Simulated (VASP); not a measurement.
# PbSe in VASP: further runs, part 2 of 2

VASP 6.6.1. Earlier steps stand in the parts before.

## (4) Surface energy, PBEsol

The input, INCAR.step1:

```
SYSTEM = PbSe
PREC = Accurate
ENCUT = 310
EDIFF = 1E-4
ISMEAR = 0
SIGMA = 0.2
LREAL = .False.
LASPH = .True.
ALGO = Fast
NELM = 120
LWAVE = .False.
LCHARG = .False.
GGA = PS
KPAR = 8
```

The input, KPOINTS.step1:

```
Automatic mesh
0
Gamma
  6 6 18
  0 0 0
```

The input, POSCAR.step1:

```
PbSe
1.0
    4.3096683404      0.0000000000      0.0000000000
    0.0000000000      4.3096683404      0.0000000000
    2.1548341701      2.1548341701      3.0473957081
Pb Se
1 1
Direct
    0.0000000000      0.0000000000      0.0000000000
    0.5000000000      0.5000000000      0.0000000000
```

The input, INCAR.step2:

```
SYSTEM = PbSe
PREC = Accurate
ENCUT = 310
EDIFF = 1E-4
ISMEAR = 0
SIGMA = 0.2
LREAL = .False.
LASPH = .True.
ALGO = Fast
NELM = 120
LWAVE = .False.
LCHARG = .False.
GGA = PS
KPAR = 8
LVHAR = .True.
LVACPOTAV = .True.
LDIPOL = .True.
IDIPOL = 3
DIPOL = 0.5 0.5 0.5
```

The input, KPOINTS.step2:

```
Automatic mesh
0
Gamma
  6 6 1
  0 0 0
```

The input, POSCAR.step2:

```
PbSe
1.0
    4.3096683404      0.0000000000      0.0000000000
    0.0000000000      4.3096683404      0.0000000000
    0.0000000000      0.0000000000     15.0947914145
Pb Se
3 3
Direct
    0.2500000000      0.2500000000      0.2981160770
    0.7500000000      0.7500000000      0.5000000000
    0.2500000000      0.2500000000      0.7018839230
    0.7500000000      0.7500000000      0.2981160770
    0.2500000000      0.2500000000      0.5000000000
    0.7500000000      0.7500000000      0.7018839230
```

Potentials or basis: VASP PAW PBE potentials, release 64 (Pb_d, Se).

Run with:

```console
$ cat potpaw_PBE.64/Pb_d/POTCAR potpaw_PBE.64/Se/POTCAR > POTCAR
$ cp INCAR.step1 INCAR
$ cp KPOINTS.step1 KPOINTS
$ cp POSCAR.step1 POSCAR
$ mpirun -np 8 vasp_std > vasp.out
$ rm WAVECAR CHG
$ cp INCAR.step2 INCAR
$ cp KPOINTS.step2 KPOINTS
$ cp POSCAR.step2 POSCAR
$ mpirun -np 8 vasp_std > vasp.out
```

OUTCAR:

```text
SYSTEM = PbSe
   PREC = Accurate
   ENCUT = 310
   EDIFF = 1E-4
   ISMEAR = 0
   LREAL = .False.
   LASPH = .True.
   NELM = 120
   GGA = PS

 Found     10 irreducible k-points:

 Following reciprocal coordinates:
            Coordinates               Weight
  0.000000  0.000000  0.000000      1.000000
  0.166667  0.000000  0.000000      4.000000
  0.333333  0.000000  0.000000      4.000000
  0.500000  0.000000  0.000000      2.000000
  0.166667  0.166667  0.000000      4.000000
  0.333333  0.166667  0.000000      8.000000
   k-points           NKPTS =     10   k-points in BZ     NKDIM =     10   number of bands    NBANDS=     36
   number of dos      NEDOS =    301   number of ions     NIONS =      6
   total plane-waves  NPLWV =  70560
   dimension x,y,z NGX =    28 NGY =   28 NGZ =   90
   dimension x,y,z NGXF=    56 NGYF=   56 NGZF=  180
   ions per type =               3   3
   NGX,Y,Z   is equivalent  to a cutoff of  10.80, 10.80,  9.91 a.u.
   NGXF,Y,Z  is equivalent  to a cutoff of  21.60, 21.60, 19.82 a.u.
 SYSTEM =  PbSe
   PREC   = accura    normal or accurate (medium, high low for compatibility)
   ISTART =      0    job   : 0-new  1-cont  2-samecut
   ICHARG =      2    charge: 1-file 2-atom 10-const
   ISPIN  =      1    spin polarized calculation?
[... 79 lines left out ...]

 k-point     1 :       0.0000    0.0000    0.0000
  band No.  band energies     occupation
      1     -15.6266      2.00000
      2     -15.6108      2.00000
      3     -15.5247      2.00000
      4     -15.5247      2.00000
      5     -15.5241      2.00000
      6     -15.5241      2.00000
[... 223 lines left out ...]
     35       3.9286      0.00000
     36       5.0468      0.00000

 [... further k-points ...]

------------------------ aborting loop because EDIFF is reached ----------------------------------------

  FORCE on cell =-STRESS in cart. coord.  units (eV):
  Direction    XX          YY          ZZ          XY          YZ          ZX
  --------------------------------------------------------------------------------------
  -------------------------------------------------------------------------------------
  Total       -1.7360083     -1.7360083     -3.2041299      0.0000000      0.0000000      0.0000000
  in kB       -9.9208196     -9.9208196    -18.3107395      0.0000000      0.0000000      0.0000000
  external PRESSURE =     -12.7174595 kB  Pullay stress =       0.0000000 kB

 VOLUME and BASIS-vectors are now :
 -----------------------------------------------------------------------------
  energy-cutoff  :      310.00
  volume of cell :      280.36
      direct lattice vectors                 reciprocal lattice vectors
     4.309668340  0.000000000  0.000000000     0.232036417  0.000000000  0.000000000
     0.000000000  4.309668340  0.000000000     0.000000000  0.232036417  0.000000000
     0.000000000  0.000000000 15.094791414     0.000000000  0.000000000  0.066248017

 POSITION                                       TOTAL-FORCE (eV/Angst)
 -----------------------------------------------------------------------------------
      1.07742      1.07742      4.50000         0.000000      0.000000      0.351112
      3.23225      3.23225      7.54740        -0.000000     -0.000000      0.000000
      1.07742      1.07742     10.59479         0.000000      0.000000     -0.351112
      3.23225      3.23225      4.50000         0.000000      0.000000      0.095194
      1.07742      1.07742      7.54740         0.000000     -0.000000      0.000000
      3.23225      3.23225     10.59479         0.000000      0.000000     -0.095194
 -----------------------------------------------------------------------------------
    total drift:                                0.000000      0.000000     -0.000000

  FREE ENERGIE OF THE ION-ELECTRON SYSTEM (eV)
  ---------------------------------------------------
  free  energy   TOTEN  =       -26.0316597112 eV

  energy  without entropy=      -26.0311615364  energy(sigma->0) =      -26.03141062
```

OUTCAR.step1:

```text
SYSTEM = PbSe
   PREC = Accurate
   ENCUT = 310
   EDIFF = 1E-4
   ISMEAR = 0
   LREAL = .False.
   LASPH = .True.
[... 220 lines left out ...]
      0.00000      0.00000      0.00000         0.000000     -0.000000      0.000000
      2.15483      2.15483      0.00000        -0.000000      0.000000      0.000000
 -----------------------------------------------------------------------------------
    total drift:                                0.000000      0.000000     -0.000000

  FREE ENERGIE OF THE ION-ELECTRON SYSTEM (eV)
  ---------------------------------------------------
  free  energy   TOTEN  =        -8.9182815687 eV

  energy  without entropy=       -8.9168952906  energy(sigma->0) =       -8.91758843
```

OSZICAR.step1:

```text
N       E                     dE             d eps       ncg     rms          rms(c)
DAV:   1     0.131602397290E+03    0.13160E+03   -0.72824E+03  1800   0.986E+02
DAV:   2    -0.299138264030E+00   -0.13190E+03   -0.12901E+03  1972   0.298E+02
DAV:   3    -0.902559471190E+01   -0.87265E+01   -0.86556E+01  2332   0.829E+01
DAV:   4    -0.917102834670E+01   -0.14543E+00   -0.14539E+00  1958   0.136E+01
DAV:   5    -0.917603639892E+01   -0.50081E-02   -0.50079E-02  2360   0.218E+00    0.271E+00
RMM:   6    -0.892502993050E+01    0.25101E+00   -0.31278E-01  1910   0.384E+00    0.155E+00
RMM:   7    -0.891939781071E+01    0.56321E-02   -0.14425E-01  2371   0.236E+00    0.828E-01
RMM:   8    -0.892003306463E+01   -0.63525E-03   -0.16651E-02  1920   0.169E+00    0.179E-01
RMM:   9    -0.891823424691E+01    0.17988E-02   -0.52533E-03  2218   0.796E-01    0.568E-02
RMM:  10    -0.891828156872E+01   -0.47322E-04   -0.93210E-04  2153   0.334E-01
   1 F= -.89182816E+01 E0= -.89175884E+01  d E =-.138628E-02
```

It took 15 s on 8 MPI ranks of AMD EPYC 9R45 (Zen 5), shared host; peak memory 0.26 GiB.

These settings aren't checked as converged: the numbers below hold their error.

Results:

| Quantity | Value |
| --- | --- |
| Free energy | -26.0317 eV |
| Largest force | 0.351 eV/Å |
| Band gap on the k mesh | 0.72 eV, direct |

Caveat: the PAW data sets were made with another functional, which shifts forces and pressure a little; spin-orbit coupling is left out, which as a rule narrows the gap of such compounds by several tenths of an eV.

## (5) Surface energy, PBEsol

INCAR.step1, as its differences from that of step 4:

```diff
@@ -8,3 +8,3 @@
 LASPH = .True.
-ALGO = Fast
+ALGO = All
 NELM = 120
@@ -14 +14,2 @@
 KPAR = 8
+ISEARCH = 1
```

KPOINTS.step1 is that of step 4.

POSCAR.step1 is that of step 4.

INCAR.step2, as its differences from that of step 4:

```diff
@@ -8,3 +8,3 @@
 LASPH = .True.
-ALGO = Fast
+ALGO = All
 NELM = 120
@@ -19 +19,2 @@
 DIPOL = 0.5 0.5 0.5
+ISEARCH = 1
```

KPOINTS.step2 is that of step 4.

POSCAR.step2 is that of step 4.

Potentials or basis: VASP PAW PBE potentials, release 64 (Pb_d, Se).

Run with:

```console
$ cat potpaw_PBE.64/Pb_d/POTCAR potpaw_PBE.64/Se/POTCAR > POTCAR
$ cp INCAR.step1 INCAR
$ cp KPOINTS.step1 KPOINTS
$ cp POSCAR.step1 POSCAR
$ mpirun -np 8 vasp_std > vasp.out
$ rm WAVECAR CHG
$ cp INCAR.step2 INCAR
$ cp KPOINTS.step2 KPOINTS
$ cp POSCAR.step2 POSCAR
$ mpirun -np 8 vasp_std > vasp.out
```

OUTCAR:

```text
SYSTEM = PbSe
   PREC = Accurate
   ENCUT = 310
   EDIFF = 1E-4
   ISMEAR = 0
   LREAL = .False.
   LASPH = .True.
   NELM = 120
   GGA = PS

 Found     10 irreducible k-points:

 Following reciprocal coordinates:
            Coordinates               Weight
  0.000000  0.000000  0.000000      1.000000
  0.166667  0.000000  0.000000      4.000000
  0.333333  0.000000  0.000000      4.000000
  0.500000  0.000000  0.000000      2.000000
  0.166667  0.166667  0.000000      4.000000
  0.333333  0.166667  0.000000      8.000000
   k-points           NKPTS =     10   k-points in BZ     NKDIM =     10   number of bands    NBANDS=     36
   number of dos      NEDOS =    301   number of ions     NIONS =      6
   total plane-waves  NPLWV =  70560
   dimension x,y,z NGX =    28 NGY =   28 NGZ =   90
   dimension x,y,z NGXF=    56 NGYF=   56 NGZF=  180
   ions per type =               3   3
   NGX,Y,Z   is equivalent  to a cutoff of  10.80, 10.80,  9.91 a.u.
   NGXF,Y,Z  is equivalent  to a cutoff of  21.60, 21.60, 19.82 a.u.
 SYSTEM =  PbSe
   PREC   = accura    normal or accurate (medium, high low for compatibility)
   ISTART =      0    job   : 0-new  1-cont  2-samecut
   ICHARG =      2    charge: 1-file 2-atom 10-const
   ISPIN  =      1    spin polarized calculation?
   LNONCOLLINEAR =      F non collinear calculations
   LSORBIT =      F    spin-orbit coupling
   LASPH  =      T    aspherical Exc in radial PAW
   ENCUT  =  310.0 eV  22.78 Ry    4.77 a.u.   6.19  6.19 21.67*2*pi/ulx,y,z
   NELM   =    120;   NELMIN=  2; NELMDL= -5     # of ELM steps
   EDIFF  = 0.1E-03   stopping-criterion for ELM
   LREAL  =      F    real-space projection
   EDIFFG = 0.1E-02   stopping-criterion for IOM
   NSW    =      0    number of steps for IOM
   IBRION =     -1    ionic relax: 0-MD 1-quasi-New 2-CG
   NFREE  =      0    steps in history (QN), initial steepest desc. (CG)
   ISIF   =      2    stress and relaxation
   ISYM   =      2    0-nonsym 1-usesym 2-fastsym
   POTIM  = 0.5000    time-step for ionic-motion
   TEBEG  =    0.0;   TEEND  =   0.0 temperature during run

   SCALEE = 1.0000    scale energy and forces
   PSTRESS=    0.0 pullay stress
   NELECT =      60.0000    total number of electrons
   NUPDOWN=      -1.0000    fix difference up-down
   EMIN   =  10.00;   EMAX   =-10.00  energy-range for DOS
   EFERMI =   0.00;   METHOD = LEGACY
   ISMEAR =     0;   SIGMA  =   0.20  broadening in eV -4-tet -1-fermi 0-gaus
   EFERMI_NEDOS =   21; number of points for ismear=-14 and -15
[... 18 lines left out ...]
 non-spin polarized calculation
 Gauss-broadening in eV      SIGMA  =   0.20
  energy-cutoff  :      310.00
  volume of cell :      280.36
 maximum number of plane-waves:      3488
 NGX is ok and might be reduce to    28
   NGX = 13   NGY = 13   NGZ = 43

 number of electron      60.0000004 magnetization

 DIPCOR: dipole corrections for dipol
 direction  3 min pos     1,
 dipolmoment           0.000000      0.000000     -0.000000 electrons x Angstroem
 Tr[quadrupol]      -133.672857

 energy correction for charged system         0.000000 eV

 dipol+quadrupol energy correction           -0.000000 eV

 added-field ion interaction          0.000000 eV  (added to PSCEN)

 Free energy of the ion-electron system (eV)
  ---------------------------------------------------
  ext. energy  EPLUGINS =         0.00000000
  ---------------------------------------------------
  free energy    TOTEN  =       -26.03163562 eV

  energy without entropy =      -26.03113421  energy(sigma->0) =      -26.03138492

 E-fermi :   1.5535     XC(G=0):  -6.6421

 val. band max:        1.1895725658   @ k =   0.5000   0.0000   0.0000
 cond. band min:       1.9135484772   @ k =   0.5000   0.0000   0.0000
 fundamental gap:      0.7239759114
 Fermi energy:         1.5535278709

 k-point     1 :       0.0000    0.0000    0.0000
  band No.  band energies     occupation
      1     -15.6266      2.00000
      2     -15.6107      2.00000
      3     -15.5246      2.00000
      4     -15.5246      2.00000
      5     -15.5240      2.00000
      6     -15.5240      2.00000
[... 223 lines left out ...]
     35       3.9289      0.00000
     36       5.0886      0.00000

 [... further k-points ...]
[... 5 lines left out ...]
  --------------------------------------------------------------------------------------
  -------------------------------------------------------------------------------------
  Total       -1.6633033     -1.6633033     -3.1439958      0.0000000      0.0000000      0.0000000
  in kB       -9.5053301     -9.5053301    -17.9670892      0.0000000      0.0000000      0.0000000
  external PRESSURE =     -12.3259165 kB  Pullay stress =       0.0000000 kB

 VOLUME and BASIS-vectors are now :
 -----------------------------------------------------------------------------
  energy-cutoff  :      310.00
  volume of cell :      280.36
      direct lattice vectors                 reciprocal lattice vectors
     4.309668340  0.000000000  0.000000000     0.232036417  0.000000000  0.000000000
     0.000000000  4.309668340  0.000000000     0.000000000  0.232036417  0.000000000
     0.000000000  0.000000000 15.094791414     0.000000000  0.000000000  0.066248017

 POSITION                                       TOTAL-FORCE (eV/Angst)
 -----------------------------------------------------------------------------------
      1.07742      1.07742      4.50000         0.000000     -0.000000      0.327816
      3.23225      3.23225      7.54740         0.000000      0.000000     -0.000000
      1.07742      1.07742     10.59479        -0.000000     -0.000000     -0.327816
      3.23225      3.23225      4.50000        -0.000000      0.000000      0.078335
      1.07742      1.07742      7.54740         0.000000      0.000000     -0.000000
      3.23225      3.23225     10.59479         0.000000      0.000000     -0.078335
 -----------------------------------------------------------------------------------
    total drift:                                0.000000      0.000000     -0.000000

  FREE ENERGIE OF THE ION-ELECTRON SYSTEM (eV)
  ---------------------------------------------------
  free  energy   TOTEN  =       -26.0316356222 eV

  energy  without entropy=      -26.0311358850  energy(sigma->0) =      -26.03138575
```

OUTCAR.step1:

```text
SYSTEM = PbSe
   PREC = Accurate
   ENCUT = 310
   EDIFF = 1E-4
   ISMEAR = 0
   LREAL = .False.
   LASPH = .True.
[... 219 lines left out ...]
      0.00000      0.00000      0.00000         0.000000      0.000000      0.000000
      2.15483      2.15483      0.00000        -0.000000     -0.000000      0.000000
 -----------------------------------------------------------------------------------
    total drift:                                0.000000      0.000000     -0.000000

  FREE ENERGIE OF THE ION-ELECTRON SYSTEM (eV)
  ---------------------------------------------------
  free  energy   TOTEN  =        -8.9182834713 eV

  energy  without entropy=       -8.9169033911  energy(sigma->0) =       -8.91759343
```

Wall time 17 s (8 MPI ranks of AMD EPYC 9R45 (Zen 5), shared host); peak memory 0.27 GiB.

The run converged, but some of its settings lie outside the range that counts as converged, so its numbers aren't taken as properties of the slab.

What came out:

| Quantity | Value |
| --- | --- |
| Free energy | -26.0316 eV |
| Largest force | 0.328 eV/Å |
| Band gap on the k mesh | 0.72 eV, direct |

Caveat: the PAW data sets were made with another functional, which shifts forces and pressure a little; spin-orbit coupling is left out, which as a rule narrows the gap of such compounds by several tenths of an eV.

## (6) Surface energy, PBEsol

INCAR.step1, as its differences from that of step 5:

```diff
@@ -8,3 +8,3 @@
 LASPH = .True.
-ALGO = All
+ALGO = Normal
 NELM = 120
@@ -14,2 +14 @@
 KPAR = 8
-ISEARCH = 1
```

KPOINTS.step1 is that of step 5.

POSCAR.step1 is that of step 5.

INCAR.step2, as its differences from that of step 5:

```diff
@@ -8,3 +8,3 @@
 LASPH = .True.
-ALGO = All
+ALGO = Normal
 NELM = 120
@@ -19,2 +19 @@
 DIPOL = 0.5 0.5 0.5
-ISEARCH = 1
```

KPOINTS.step2 is that of step 5.

The input, POSCAR.step2:

```
PbSe
1.0
    4.3096683404      0.0000000000      0.0000000000
    0.0000000000      4.3096683404      0.0000000000
    0.0000000000      0.0000000000     12.0473957096
Pb Se
2 2
Direct
    0.2500000000      0.2500000000      0.3735247109
    0.7500000000      0.7500000000      0.6264752891
    0.7500000000      0.7500000000      0.3735247109
    0.2500000000      0.2500000000      0.6264752891
```

Potentials or basis: VASP PAW PBE potentials, release 64 (Pb_d, Se).

Run with:

```console
$ cat potpaw_PBE.64/Pb_d/POTCAR potpaw_PBE.64/Se/POTCAR > POTCAR
$ cp INCAR.step1 INCAR
$ cp KPOINTS.step1 KPOINTS
$ cp POSCAR.step1 POSCAR
$ mpirun -np 8 vasp_std > vasp.out
$ rm WAVECAR CHG
$ cp INCAR.step2 INCAR
$ cp KPOINTS.step2 KPOINTS
$ cp POSCAR.step2 POSCAR
$ mpirun -np 8 vasp_std > vasp.out
```

OUTCAR:

```text
SYSTEM = PbSe
   PREC = Accurate
   ENCUT = 310
   EDIFF = 1E-4
   ISMEAR = 0
   LREAL = .False.
   LASPH = .True.
   NELM = 120
   GGA = PS

 Found     10 irreducible k-points:

 Following reciprocal coordinates:
            Coordinates               Weight
  0.000000  0.000000  0.000000      1.000000
  0.166667  0.000000  0.000000      4.000000
  0.333333  0.000000  0.000000      4.000000
  0.500000  0.000000  0.000000      2.000000
  0.166667  0.166667  0.000000      4.000000
  0.333333  0.166667  0.000000      8.000000
   k-points           NKPTS =     10   k-points in BZ     NKDIM =     10   number of bands    NBANDS=     24
[... 260 lines left out ...]
  -------------------------------------------------------------------------------------
  Total       -0.9775965     -0.9775965     -4.0918838     -0.0000000     -0.0000000      0.0000000
  in kB       -6.9998599     -6.9998599    -29.2990134     -0.0000000     -0.0000000      0.0000000
  external PRESSURE =     -14.4329111 kB  Pullay stress =       0.0000000 kB

 VOLUME and BASIS-vectors are now :
 -----------------------------------------------------------------------------
  energy-cutoff  :      310.00
  volume of cell :      223.76
      direct lattice vectors                 reciprocal lattice vectors
     4.309668340  0.000000000  0.000000000     0.232036417  0.000000000  0.000000000
     0.000000000  4.309668340  0.000000000     0.000000000  0.232036417  0.000000000
     0.000000000  0.000000000 12.047395710     0.000000000  0.000000000  0.083005491

 POSITION                                       TOTAL-FORCE (eV/Angst)
 -----------------------------------------------------------------------------------
      1.07742      1.07742      4.50000        -0.000000     -0.000000      0.711241
      3.23225      3.23225      7.54740         0.000000      0.000000     -0.711241
      3.23225      3.23225      4.50000        -0.000000     -0.000000      0.527882
      1.07742      1.07742      7.54740         0.000000     -0.000000     -0.527882
 -----------------------------------------------------------------------------------
    total drift:                                0.000000     -0.000000     -0.000000

  FREE ENERGIE OF THE ION-ELECTRON SYSTEM (eV)
  ---------------------------------------------------
  free  energy   TOTEN  =       -17.1928090776 eV

  energy  without entropy=      -17.1928086487  energy(sigma->0) =      -17.19280886

 vacuum level on the upper side and lower side of the slab         4.527         4.527
```

OUTCAR.step1:

```text
SYSTEM = PbSe
   PREC = Accurate
   ENCUT = 310
   EDIFF = 1E-4
   ISMEAR = 0
   LREAL = .False.
   LASPH = .True.
[... 219 lines left out ...]
      0.00000      0.00000      0.00000         0.000000      0.000000      0.000000
      2.15483      2.15483      0.00000        -0.000000     -0.000000      0.000000
 -----------------------------------------------------------------------------------
    total drift:                                0.000000      0.000000     -0.000000

  FREE ENERGIE OF THE ION-ELECTRON SYSTEM (eV)
  ---------------------------------------------------
  free  energy   TOTEN  =        -8.9182946707 eV

  energy  without entropy=       -8.9169109140  energy(sigma->0) =       -8.91760279
```

Run time: 11 s. Hardware: 8 MPI ranks of AMD EPYC 9R45 (Zen 5), shared host; peak memory 0.21 GiB.

These settings aren't checked as converged: the numbers below hold their error.

What came out:

* Free energy: -17.1928 eV
* Largest force: 0.711 eV/Å
* Band gap on the k mesh: 1.33 eV, direct
* Ionisation potential of the upper face: 4.35 eV

Caveat: the PAW data sets were made with another functional, which shifts forces and pressure a little; spin-orbit coupling is left out, which as a rule narrows the gap of such compounds by several tenths of an eV.
